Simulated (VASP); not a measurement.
# TeRh (P6_3/mmc) in VASP: further runs

Runs on TeRh. Level: r2SCAN. Tasks: single point.

All numbers are computed with VASP 6.6.1; they aren't measurements. Logs are shortened: lines on timing, memory, paths and dates and some standing lists are left out, and cuts for length are marked.

**1. The cell of the first run**

It takes space group P6_3/mmc (No. 194, hexagonal). Conventional cell: a = 3.970 Å, b = 3.970 Å, c = 5.626 Å, α = 90.00°, β = 90.00°, γ = 120.00°. Within 3.7 Å of Te (site symmetry -6m2) lie 6 Rh at 2.69 Å and 6 Te at 3.63 Å. Within 3.5 Å of Rh (site symmetry -3m) lie 6 Te at 2.69 Å and 2 Rh at 2.81 Å.

**2. Single point, r2SCAN**

The input, POSCAR:

```
TeRh
1.0
    3.9695065434      0.0000000000      0.0000000000
   -1.9847532717      3.4376935071      0.0000000000
    0.0000000000      0.0000000000      5.6258696100
Te Rh
2 2
Direct
    0.3333333333      0.6666666667      0.2500000000
    0.6666666667      0.3333333333      0.7500000000
    0.0000000000      0.0000000000      0.0000000000
    0.0000000000      0.0000000000      0.5000000000
```

The input, INCAR.step1:

```
PREC = Accurate
ENCUT = 520
ISMEAR = -1
SIGMA = 0.1
LREAL = False
LASPH = True
NELM = 80
NBANDS = 29
GGA = PE
ALGO = Normal
EDIFF = 1E-4
LWAVE = True
LCHARG = False
```

The input, INCAR.step2:

```
PREC = Accurate
ENCUT = 520
EDIFF = 1E-6
ISMEAR = -1
SIGMA = 0.1
LREAL = False
LASPH = True
NELM = 80
ALGO = Normal
ISIF = 2
LWAVE = False
LCHARG = False
METAGGA = R2SCAN
LMIXTAU = True
NBANDS = 29
ISTART = 1
```

The input, KPOINTS:

```
Automatic mesh
0
Gamma
  10 10 6
```

Potentials or basis: VASP PAW PBE potentials, release 64 (Te, Rh_pv).

Command:

```
$ cat potpaw_PBE.64/Te/POTCAR potpaw_PBE.64/Rh_pv/POTCAR > POTCAR
$ cp INCAR.step1 INCAR
$ mpirun -np 1 vasp_std > vasp.out
$ cp INCAR.step2 INCAR
$ mpirun -np 1 vasp_std > vasp.out
```

OUTCAR:

```text
PREC = Accurate
   ENCUT = 520
   EDIFF = 1E-6
   ISMEAR = -1
   LREAL = False
   LASPH = True
   NELM = 80
   ISIF = 2
   METAGGA = R2SCAN
   ISTART = 1

 ion  position               nearest neighbor table
   1  0.333  0.667  0.250-   3 2.69   4 2.69   3 2.69   4 2.69   3 2.69   4 2.69   2 3.63   2 3.63
                             2 3.63   2 3.63   2 3.63   2 3.63
   2  0.667  0.333  0.750-   3 2.69   4 2.69   3 2.69   4 2.69   3 2.69   4 2.69   1 3.63   1 3.63
                             1 3.63   1 3.63   1 3.63   1 3.63
   3  0.000  0.000  0.000-   1 2.69   2 2.69   2 2.69   1 2.69   2 2.69   1 2.69   4 2.81   4 2.81

   4  0.000  0.000  0.500-   1 2.69   2 2.69   2 2.69   1 2.69   2 2.69   1 2.69   3 2.81   3 2.81

  LATTYP: Found a hexagonal cell.
 ALAT       =     3.9695065434
 C/A-ratio  =     1.4172717814

  Lattice vectors:

 A1 = (   3.9695065434,   0.0000000000,   0.0000000000)
 A2 = (  -1.9847532717,   3.4376935071,   0.0000000000)
 A3 = (   0.0000000000,   0.0000000000,   5.6258696100)

Analysis of symmetry for initial positions (statically):
=====================================================================
 Subroutine PRICEL returns:
 Original cell was already a primitive cell.

 Routine SETGRP: Setting up the symmetry group for a
 hexagonal supercell.

 Subroutine GETGRP returns: Found 24 space group operations
 (whereof 12 operations were pure point group operations)
 out of a pool of 24 trial point group operations.

The static configuration has the point symmetry D_3d.
 The point group associated with its full space group is D_6h.

Analysis of symmetry for dynamics (positions and initial velocities):
=====================================================================
 Subroutine PRICEL returns:
 Original cell was already a primitive cell.

 Routine SETGRP: Setting up the symmetry group for a
 hexagonal supercell.

 Subroutine GETGRP returns: Found 24 space group operations
 (whereof 12 operations were pure point group operations)
 out of a pool of 24 trial point group operations.

The dynamic configuration has the point symmetry D_3d.
 The point group associated with its full space group is D_6h.

 Subroutine INISYM returns: Found 24 space group operations
 (whereof 12 operations are pure point group operations),
 and found     1 'primitive' translations

----------------------------------------------------------------------------------------

                                     Primitive cell

  volume of cell :      76.7703

  direct lattice vectors                    reciprocal lattice vectors
     3.969506543  0.000000000  0.000000000     0.251920482  0.145446358  0.000000000
    -1.984753272  3.437693507  0.000000000     0.000000000  0.290892716  0.000000000
     0.000000000  0.000000000  5.625869610     0.000000000  0.000000000  0.177750298

  length of vectors
     3.969506543  3.969506543  5.625869610     0.290892716  0.290892716  0.177750298

  position of ions in fractional coordinates (direct lattice)
     0.333333333  0.666666667  0.250000000
     0.666666667  0.333333333  0.750000000
     0.000000000  0.000000000  0.000000000
     0.000000000  0.000000000  0.500000000

  ion indices of the primitive-cell ions
   primitive index   ion index
                 1           1
                 2           2
                 3           3
                 4           4

----------------------------------------------------------------------------------------

 KPOINTS: Automatic mesh

Automatic generation of k-mesh.
 Grid dimensions read from file:
 generate k-points for:   10   10    6

 Generating k-lattice:

  Cartesian coordinates                     Fractional coordinates (reciprocal lattice)
     0.025192048  0.014544636  0.000000000     0.100000000 -0.000000000  0.000000000
     0.000000000  0.029089272  0.000000000     0.000000000  0.100000000  0.000000000
     0.000000000  0.000000000  0.029625050     0.000000000  0.000000000  0.166666667

  Length of vectors
     0.029089272  0.029089272  0.029625050

  Shift w.r.t. Gamma in fractional coordinates (k-lattice)
     0.000000000  0.000000000  0.000000000

 Subroutine IBZKPT returns following result:
 ===========================================

 Found     56 irreducible k-points:

 Following reciprocal coordinates:
            Coordinates               Weight
  0.000000  0.000000  0.000000      1.000000
  0.100000  0.000000  0.000000      6.000000
  0.200000  0.000000  0.000000      6.000000
  0.300000  0.000000  0.000000      6.000000
  0.400000  0.000000  0.000000      6.000000
  0.500000  0.000000  0.000000      3.000000
[... 16 lines left out ...]
  0.300000  0.100000  0.166667     24.000000
  0.400000  0.100000  0.166667     24.000000
 [... further k-points ...]
   k-points           NKPTS =     56   k-points in BZ     NKDIM =     56   number of bands    NBANDS=     29
   number of dos      NEDOS =    301   number of ions     NIONS =      4
   total plane-waves  NPLWV =  37800
   dimension x,y,z NGX =    30 NGY =   30 NGZ =   42
   dimension x,y,z NGXF=    60 NGYF=   60 NGZF=   84
   ions per type =               2   2
   NGX,Y,Z   is equivalent  to a cutoff of  12.56, 12.56, 12.41 a.u.
   NGXF,Y,Z  is equivalent  to a cutoff of  25.13, 25.13, 24.82 a.u.
 SYSTEM =  unknown system
   PREC   = accura    normal or accurate (medium, high low for compatibility)
   ISTART =      1    job   : 0-new  1-cont  2-samecut
   ICHARG =      0    charge: 1-file 2-atom 10-const
   ISPIN  =      1    spin polarized calculation?
   LNONCOLLINEAR =      F non collinear calculations
   LSORBIT =      F    spin-orbit coupling
   LASPH  =      T    aspherical Exc in radial PAW
   ENCUT  =  520.0 eV  38.22 Ry    6.18 a.u.   7.38  7.38 10.46*2*pi/ulx,y,z
   NELM   =     80;   NELMIN=  2; NELMDL=  0     # of ELM steps
   EDIFF  = 0.1E-05   stopping-criterion for ELM
   LREAL  =      F    real-space projection
   EDIFFG = 0.1E-04   stopping-criterion for IOM
   NSW    =      0    number of steps for IOM
   IBRION =     -1    ionic relax: 0-MD 1-quasi-New 2-CG
   NFREE  =      0    steps in history (QN), initial steepest desc. (CG)
   ISIF   =      2    stress and relaxation
   ISYM   =      2    0-nonsym 1-usesym 2-fastsym
   POTIM  = 0.5000    time-step for ionic-motion
   TEBEG  =    0.0;   TEEND  =   0.0 temperature during run
   PSTRESS=    0.0 pullay stress
   NELECT =      42.0000    total number of electrons
   NUPDOWN=      -1.0000    fix difference up-down
   EMIN   =  10.00;   EMAX   =-10.00  energy-range for DOS
   EFERMI =   0.00;   METHOD = LEGACY
   ISMEAR =    -1;   SIGMA  =   0.10  broadening in eV -4-tet -1-fermi 0-gaus
   EFERMI_NEDOS =   21; number of points for ismear=-14 and -15
   IALGO  =     38    algorithm
   IMIX   =      4    mixing-type and parameters
     AMIX     =   0.40;   BMIX     =  1.00
     AMIX_MAG =   1.60;   BMIX_MAG =  1.00
  volume/ion in A,a.u.               =      19.19       129.52
  Fermi-wavevector in a.u.,A,eV,Ry     =   1.338937  2.530224 24.391876  1.792752
  Thomas-Fermi vector in A             =   2.467368
   LORBIT       =      0    0 simple, 1 ext, 2 COOP (PROOUT), +10 PAW based schemes
   METAGGA = R2SCAN    functional components
   LHFCALC =     F    Hartree Fock is set to
   AEXX    =    0.0000 exact exchange contribution
   IVDW    =     0    specifies the selected vdW correction
   LEPSILON=     F    determine dielectric tensor
   LRPA    =     F    only Hartree local field effects (RPA)
 non-spin polarized calculation
  energy-cutoff  :      520.00
  volume of cell :       76.77
 maximum number of plane-waves:      2103
 NGX is ok and might be reduce to    30
   NGX = 15   NGY = 15   NGZ = 21

 number of electron      42.0000014 magnetization

 Free energy of the ion-electron system (eV)
  ---------------------------------------------------
  ext. energy  EPLUGINS =         0.00000000
  ---------------------------------------------------
  free energy    TOTEN  =      -100.47949848 eV

  energy without entropy =     -100.40882465  energy(sigma->0) =     -100.44416156

 E-fermi :  10.8157     XC(G=0): -12.5042

 val. band max:       10.8100402455   @ k =   0.2000   0.1000   0.1667
 cond. band min:      10.8250226600   @ k =   0.2000   0.2000   0.3333
 fundamental gap:      0.0149824145
 Fermi energy:        10.8156945120

 k-point     1 :       0.0000    0.0000    0.0000
  band No.  band energies     occupation
      1     -37.2385      2.00000
      2     -37.0431      2.00000
      3     -37.0431      2.00000
      4     -37.0137      2.00000
      5     -37.0137      2.00000
      6     -36.9597      2.00000
[... 21 lines left out ...]
     28      16.5366      0.00000
     29      20.1730      0.00000

 k-point     2 :       0.1000    0.0000    0.0000
  band No.  band energies     occupation
      1     -37.2383      2.00000
      2     -37.0442      2.00000
      3     -37.0434      2.00000
      4     -37.0145      2.00000
      5     -37.0138      2.00000
      6     -36.9596      2.00000
[... 21 lines left out ...]
     28      17.1711      0.00000
     29      18.9603      0.00000

 k-point     3 :       0.2000    0.0000    0.0000
  band No.  band energies     occupation
      1     -37.2375      2.00000
      2     -37.0471      2.00000
      3     -37.0442      2.00000
      4     -37.0166      2.00000
      5     -37.0142      2.00000
      6     -36.9592      2.00000
[... 21 lines left out ...]
     28      17.9828      0.00000
     29      18.2237      0.00000

 k-point     4 :       0.3000    0.0000    0.0000
  band No.  band energies     occupation
      1     -37.2366      2.00000
      2     -37.0507      2.00000
      3     -37.0451      2.00000
      4     -37.0193      2.00000
      5     -37.0146      2.00000
      6     -36.9588      2.00000
[... 597 lines left out ...]
     28      17.6951      0.00000
     29      18.6591      0.00000

 k-point    23 :       0.3000    0.1000    0.1667
  band No.  band energies     occupation
      1     -37.2178      2.00000
      2     -37.0501      2.00000
      3     -37.0440      2.00000
      4     -37.0225      2.00000
      5     -37.0173      2.00000
      6     -36.9775      2.00000
[... 21 lines left out ...]
     28      18.3415      0.00000
     29      18.9661      0.00000

 k-point    24 :       0.4000    0.1000    0.1667
  band No.  band energies     occupation
      1     -37.2173      2.00000
      2     -37.0519      2.00000
      3     -37.0447      2.00000
      4     -37.0239      2.00000
      5     -37.0177      2.00000
      6     -36.9773      2.00000
[... 21 lines left out ...]
     28      18.7545      0.00000
     29      19.9538      0.00000

 [... further k-points ...]

------------------------ aborting loop because EDIFF is reached ----------------------------------------

  FORCE on cell =-STRESS in cart. coord.  units (eV):
  Direction    XX          YY          ZZ          XY          YZ          ZX
  --------------------------------------------------------------------------------------
  -------------------------------------------------------------------------------------
  Total        2.9654316      2.9654316      2.9831654      0.0000000      0.0000000      0.0000000
  in kB       61.8878155     61.8878155     62.2579159      0.0000000      0.0000000      0.0000000
  external PRESSURE =      62.0111823 kB  Pullay stress =       0.0000000 kB

 VOLUME and BASIS-vectors are now :
 -----------------------------------------------------------------------------
  energy-cutoff  :      520.00
  volume of cell :       76.77
      direct lattice vectors                 reciprocal lattice vectors
     3.969506543  0.000000000  0.000000000     0.251920482  0.145446358  0.000000000
    -1.984753272  3.437693507  0.000000000     0.000000000  0.290892716  0.000000000
     0.000000000  0.000000000  5.625869610     0.000000000  0.000000000  0.177750298

 POSITION                                       TOTAL-FORCE (eV/Angst)
 -----------------------------------------------------------------------------------
     -0.00000      2.29180      1.40647        -0.000000      0.000000      0.000000
      1.98475      1.14590      4.21940         0.000000     -0.000000      0.000000
      0.00000      0.00000      0.00000         0.000000      0.000000      0.000000
      0.00000      0.00000      2.81293         0.000000      0.000000      0.000000
 -----------------------------------------------------------------------------------
    total drift:                                0.000000     -0.000000      0.000000

  FREE ENERGIE OF THE ION-ELECTRON SYSTEM (eV)
  ---------------------------------------------------
  free  energy   TOTEN  =      -100.4794984768 eV

  energy  without entropy=     -100.4088246493  energy(sigma->0) =     -100.44416156
```

Wall time 3.6 min (1 thread of Intel Xeon 6975P-C (Granite Rapids), shared host); peak memory 0.27 GiB.

What came out:

```
Free energy            : -100.4795 eV
Pressure               : 6.2 GPa
Band gap on the k mesh : zero (bands 21 and 22 overlap by 2.87 eV)
```

Levels at points of the mesh, in eV from the Fermi level:
```csv
k point,band 17,band 18,band 19,band 20,band 21,band 22,band 23,band 24,band 25,band 26
"(0.00, 0.00, 0.00)",-1.52,-1.52,-1.16,-1.16,0.36,0.86,2.83,3.23,3.23,5.43
"(0.50, 0.00, 0.00)",-2.52,-2.23,-1.86,-1.50,-1.50,-0.22,2.06,3.45,4.53,5.14
"(0.00, 0.00, 0.50)",-2.81,-2.81,-1.42,-1.42,1.76,1.76,1.76,1.76,5.35,5.35
"(0.50, 0.00, 0.50)",-2.26,-2.26,-2.09,-2.09,0.23,0.23,1.66,1.66,3.92,3.92
```

Caveat: the cell stands under pressure; the PAW data sets were made with another functional, which shifts forces and pressure a little; spin-orbit coupling is left out, which moves the levels of the heavy elements.

**3. Single point, r2SCAN**

This run uses another cell than the first one, of 19.59 Å³/atom.

The input, POSCAR:

```
TeRh
1.0
    3.9968833194      0.0000000000      0.0000000000
   -1.9984416597      3.4614024905      0.0000000000
    0.0000000000      0.0000000000      5.6646699300
Te Rh
2 2
Direct
    0.3333333333      0.6666666667      0.2500000000
    0.6666666667      0.3333333333      0.7500000000
    0.0000000000      0.0000000000      0.0000000000
    0.0000000000      0.0000000000      0.5000000000
```

The input, INCAR.step1:

```
  PREC = Accurate
  ENCUT = 520
  ISMEAR = -1
  SIGMA = 0.1
  LREAL = False
  LASPH = True
  NELM = 60
  NBANDS = 29
  GGA = PE
  ALGO = Normal
  EDIFF = 1E-4
  LWAVE = True
  LCHARG = False
```

The input, INCAR.step2:

```
  PREC = Accurate
  ENCUT = 520
  EDIFF = 1E-6
  ISMEAR = -1
  SIGMA = 0.1
  LREAL = False
  LASPH = True
  NELM = 60
  ALGO = Normal
  ISIF = 2
  LWAVE = False
  LCHARG = False
  METAGGA = R2SCAN
  LMIXTAU = True
  NBANDS = 29
  ISTART = 1
```

The input, KPOINTS:

```
regular mesh
0
Gamma
  10 10 6
```

Potentials or basis: VASP PAW PBE potentials, release 64 (Te, Rh_pv).

Command:

```
$ cat potpaw_PBE.64/Te/POTCAR potpaw_PBE.64/Rh_pv/POTCAR > POTCAR
$ cp INCAR.step1 INCAR
$ mpirun -np 1 vasp_std > vasp.out
$ cp INCAR.step2 INCAR
$ mpirun -np 1 vasp_std > vasp.out
```

Wall time 3.5 min (1 thread of Intel Xeon 6975P-C (Granite Rapids), shared host); peak memory 0.26 GiB.

It converged, with:

| Quantity | Value |
| --- | --- |
| Free energy | -100.5255 eV |
| Pressure | 3.0 GPa |
| Band gap on the k mesh | zero (bands 21 and 22 overlap by 2.78 eV) |

Levels at points of the mesh, in eV from the Fermi level:
| k point | band 18 | band 19 | band 20 | band 21 | band 22 | band 23 | band 24 | band 25 |
| --- | --- | --- | --- | --- | --- | --- | --- | --- |
| (0.00, 0.00, 0.00) | -1.45 | -1.14 | -1.14 | 0.34 | 0.84 | 2.88 | 3.15 | 3.15 |
| (0.50, 0.00, 0.00) | -2.14 | -1.78 | -1.44 | -1.43 | -0.24 | 2.02 | 3.36 | 4.52 |
| (0.00, 0.00, 0.50) | -2.70 | -1.39 | -1.39 | 1.72 | 1.72 | 1.72 | 1.72 | 5.36 |
| (0.50, 0.00, 0.50) | -2.17 | -2.00 | -2.00 | 0.25 | 0.25 | 1.60 | 1.60 | 3.90 |

Caveat: the PAW data sets were made with another functional, which shifts forces and pressure a little; spin-orbit coupling is left out, which moves the levels of the heavy elements.

(Continued in part 2 of 2.)

The gap in the log of VASP goes by the Fermi energy; the results here count the filled bands.